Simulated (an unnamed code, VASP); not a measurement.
# Pd29Rh3 (Pd0.92Rh0.08, fcc substitutional solid solution) in two plane-wave programs, part 2 of 2

Aim: how closely do two programs agree when they are given the same cell, functional and k mesh? The cell is invented: As first built, before any earlier steps moved the atoms or strained the cell (in the runner's words): 2x2x2 conventional cells of the Pd type (32 atoms: 3 Rh, 29 Pd); Pd/Rh share their sites, one random draw; start lattice by linear mixing of the end members' cells; atoms moved at random by 0.02 A. It may not be a known or stable phase. Of the first pair: The structure shown is the start of the unnamed-code relaxation below; VASP solves that cell, so the two are compared at the walk's first step.

VASP 6.6.1 and the unnamed code.

So far. Step 4 (Side by side): The forces differ by 3.3 meV/Å r.m.s., which is 1.2 % of the r.m.s. force of 0.270 eV/Å (both taken over all components).

## 5. The unnamed code: relaxation, PBE

This run makes the geometry at which the two programs are then compared. The cell compared in this pair holds 485.92 Å³, against 469.18 Å³ for the pair before.

The structure compared here is the end of the unnamed-code relaxation.

This is the run of step 2 again, met here at its other cell.

## 6. VASP: single point, PBE, relaxed cell, pair 2

The same cell, functional, mesh and smearing now go to VASP, with its own data sets.

INCAR

```
SYSTEM = Pd29Rh3
PREC = Accurate
ENCUT = 500
EDIFF = 1E-06
NELM = 120
ISMEAR = 1
SIGMA = 0.15
LREAL = Auto
ALGO = Normal
GGA = PE
NBANDS = 196
LASPH = .TRUE.
LORBIT = 11
LWAVE = .FALSE.
LCHARG = .FALSE.
ISIF = 2
GGA_COMPAT = .FALSE.
KPAR = 4
```

POSCAR

```
Pd29Rh3
1.0
    7.8668390000      0.0019130000     -0.0000840000
    0.0019130000      7.8668040000      0.0000610000
   -0.0000840000      0.0000610000      7.8517050000
Rh Pd
3 29
Direct
    0.0046000000      0.2455300000      0.7490200000
    0.2469900000      0.0031400000      0.7490200000
    0.5005700000      0.7495800000      0.2490200000
    0.0019850000      0.0005050000      0.9969100000
    0.0007700000      0.2494200000      0.2490200000
    0.2522400000      0.9978700000      0.2490200000
    0.2496050000      0.2481750000      0.9968900000
    0.0019850000      0.0005050000      0.5011300000
    0.2496050000      0.2481750000      0.5011500000
    0.0008650000      0.4978400000      0.9970800000
    0.0008400000      0.7495100000      0.2490200000
    0.2521000000      0.5013000000      0.2490200000
    0.2518800000      0.7511300000      0.9984400000
    0.0008650000      0.4978400000      0.5009600000
    0.0019300000      0.7507500000      0.7490200000
    0.2498500000      0.4984300000      0.7490200000
    0.2518800000      0.7511300000      0.4996000000
    0.4990050000      0.9982800000      0.9984750000
    0.5005900000      0.2493100000      0.2490200000
    0.7488800000      0.9980800000      0.2490200000
    0.7523150000      0.2492600000      0.9971200000
    0.4990050000      0.9982800000      0.4995650000
    0.4993900000      0.2481500000      0.7490200000
    0.7517400000      0.0003200000      0.7490200000
    0.7523150000      0.2492600000      0.5009200000
    0.5005850000      0.5010050000      0.9999200000
    0.7491900000      0.5009400000      0.2490200000
    0.7491150000      0.7495650000      0.9999500000
    0.5005850000      0.5010050000      0.4981200000
    0.4986600000      0.7515400000      0.7490200000
    0.7523900000      0.4977200000      0.7490200000
    0.7491150000      0.7495650000      0.4980900000
```

KPOINTS

```
Automatic mesh
0
Gamma
3 3 3
0 0 0
```

The projector-augmented-wave data sets are Rh_pv and Pd (PBE family, release 64).

On the command line:

```bash
$ mpirun -np 4 vasp_std
```

The log of the run:

```text
[... set-up lines as in an earlier step ...]
 entering main loop
       N       E                     dE             d eps       ncg     rms          rms(c)
DAV:   1     0.270716258696E+04    0.27072E+04   -0.17068E+05  4200   0.167E+03
DAV:   2    -0.409535782673E+02   -0.27481E+04   -0.26370E+04  4104   0.419E+02
DAV:   3    -0.177051154268E+03   -0.13610E+03   -0.11978E+03  4424   0.873E+01
DAV:   4    -0.181986755909E+03   -0.49356E+01   -0.48491E+01  4132   0.155E+01
[...]
DAV:  22    -0.172374252230E+03    0.64939E-05   -0.52317E-05  4072   0.350E-02    0.341E-02
DAV:  23    -0.172374244281E+03    0.79495E-05   -0.22583E-05  4064   0.244E-02    0.143E-02
DAV:  24    -0.172374243936E+03    0.34532E-06   -0.48611E-06  2836   0.104E-02
   1 F= -.17237424E+03 E0= -.17232426E+03  d E =-.149951E+00
```

OUTCAR, selected parts (step 6):

```text
  Total       -0.8322622     -0.8361850     -0.8435614      0.0382885     -0.0000134      0.0000182
  in kB       -2.7441523     -2.7570868     -2.7814083      0.1262458     -0.0000443      0.0000600
  external PRESSURE =      -2.7608825 kB  Pullay stress =       0.0000000 kB

 POSITION                                       TOTAL-FORCE (eV/Angst)
 -----------------------------------------------------------------------------------
      0.03659      1.93159      5.88110         0.004524     -0.003444     -0.000000
      1.94297      0.02522      5.88106        -0.002508      0.003042      0.000000
      3.93932      5.89777      1.95524         0.003286     -0.002393     -0.000000
      0.01553      0.00404      7.82744        -0.001532     -0.000702      0.002067
      0.00651      1.96215      1.95525         0.002356     -0.003620     -0.000000
      1.98622      7.85055      1.95527         0.000235      0.000698      0.000000
      1.96399      1.95288      7.82728         0.001505      0.001267      0.002201
      0.01557      0.00401      3.93472        -0.001532     -0.000702     -0.002067
      1.96404      1.95285      3.93488         0.001505      0.001267     -0.002201
      0.00767      3.91647      7.82881         0.000150      0.002039      0.003488
      0.00802      5.89627      1.95528         0.002597     -0.004358     -0.000000
      1.98417      3.94413      1.95524        -0.005277     -0.001789      0.000000
      1.98285      5.90954      7.83948        -0.004143     -0.001831      0.002670
      0.00772      3.91644      3.93342         0.000150      0.002039     -0.003488
[...]
-----------------------------------------------------------------------------------
    total drift:                               -0.023417      0.003498     -0.000432

  FREE ENERGIE OF THE ION-ELECTRON SYSTEM (eV)
  ---------------------------------------------------
  free  energy   TOTEN  =      -172.3742439356 eV

  energy  without entropy=     -172.2242927786  energy(sigma->0) =     -172.32426022

[... 3 further parts left out ...]
[key lines of the parts left out:]
E-fermi :   9.3853
```

The run ends at a pressure of -0.28 GPa, with forces up to 0.0061 eV/Å.

## 7. Differences

What differs besides the data sets and the points named for the pairs above, as far as they apply: the data sets hold 573 valence electrons in the unnamed code (on its default PAW (the set named soft_2) files) and 335 in VASP; the cutoff is 420 eV in the unnamed code and 500 eV in VASP (PREC = Accurate, projectors in real space); the unnamed code's pressure holds a Pulay correction, VASP's none. Total energies have different zeros and are not compared.

Both answers:

| quantity | unnamed code | VASP | difference |
| --- | --- | --- | --- |
| pressure (GPa) | -0.03 | -0.28 | +0.25 |

The largest component of a force difference here is 5 meV/Å.

## 8. What came out

| Quantity | Value |
| --- | --- |
| r.m.s. force difference (single point, PBE, start cell, pair 1) | 1.2 % of the r.m.s. force |
| difference in pressure (single point, PBE, relaxed cell, pair 2) | 0.25 GPa |

**Reading.** The r.m.s. force difference is 1.2 % of the r.m.s. force (single point, PBE, start cell, pair 1), within the 3 % picked in this series as the mark of a large difference. The data sets hold unlike numbers of valence electrons (573 in the unnamed code and 335 in VASP), so part of the differences may come from the potentials. Such differences can come from data sets, numerical settings and the points named under the comparisons, not from the functional's error against experiment.

[Lines on the potential files, build, host, timing and source positions are cut from VASP's logs without a mark.]

[Logs are printed without paths, hosts, clocks, repeated set-up lines and the standing remarks that a program may print on its own settings, such as how far it seeks lower states.]

[Hosts, paths, dates, database ids (printed as entryN), source tags and the programs' standing remarks are cut or masked in the printed files.]

[VASP runs that did not converge can be left out without a line of their own.]
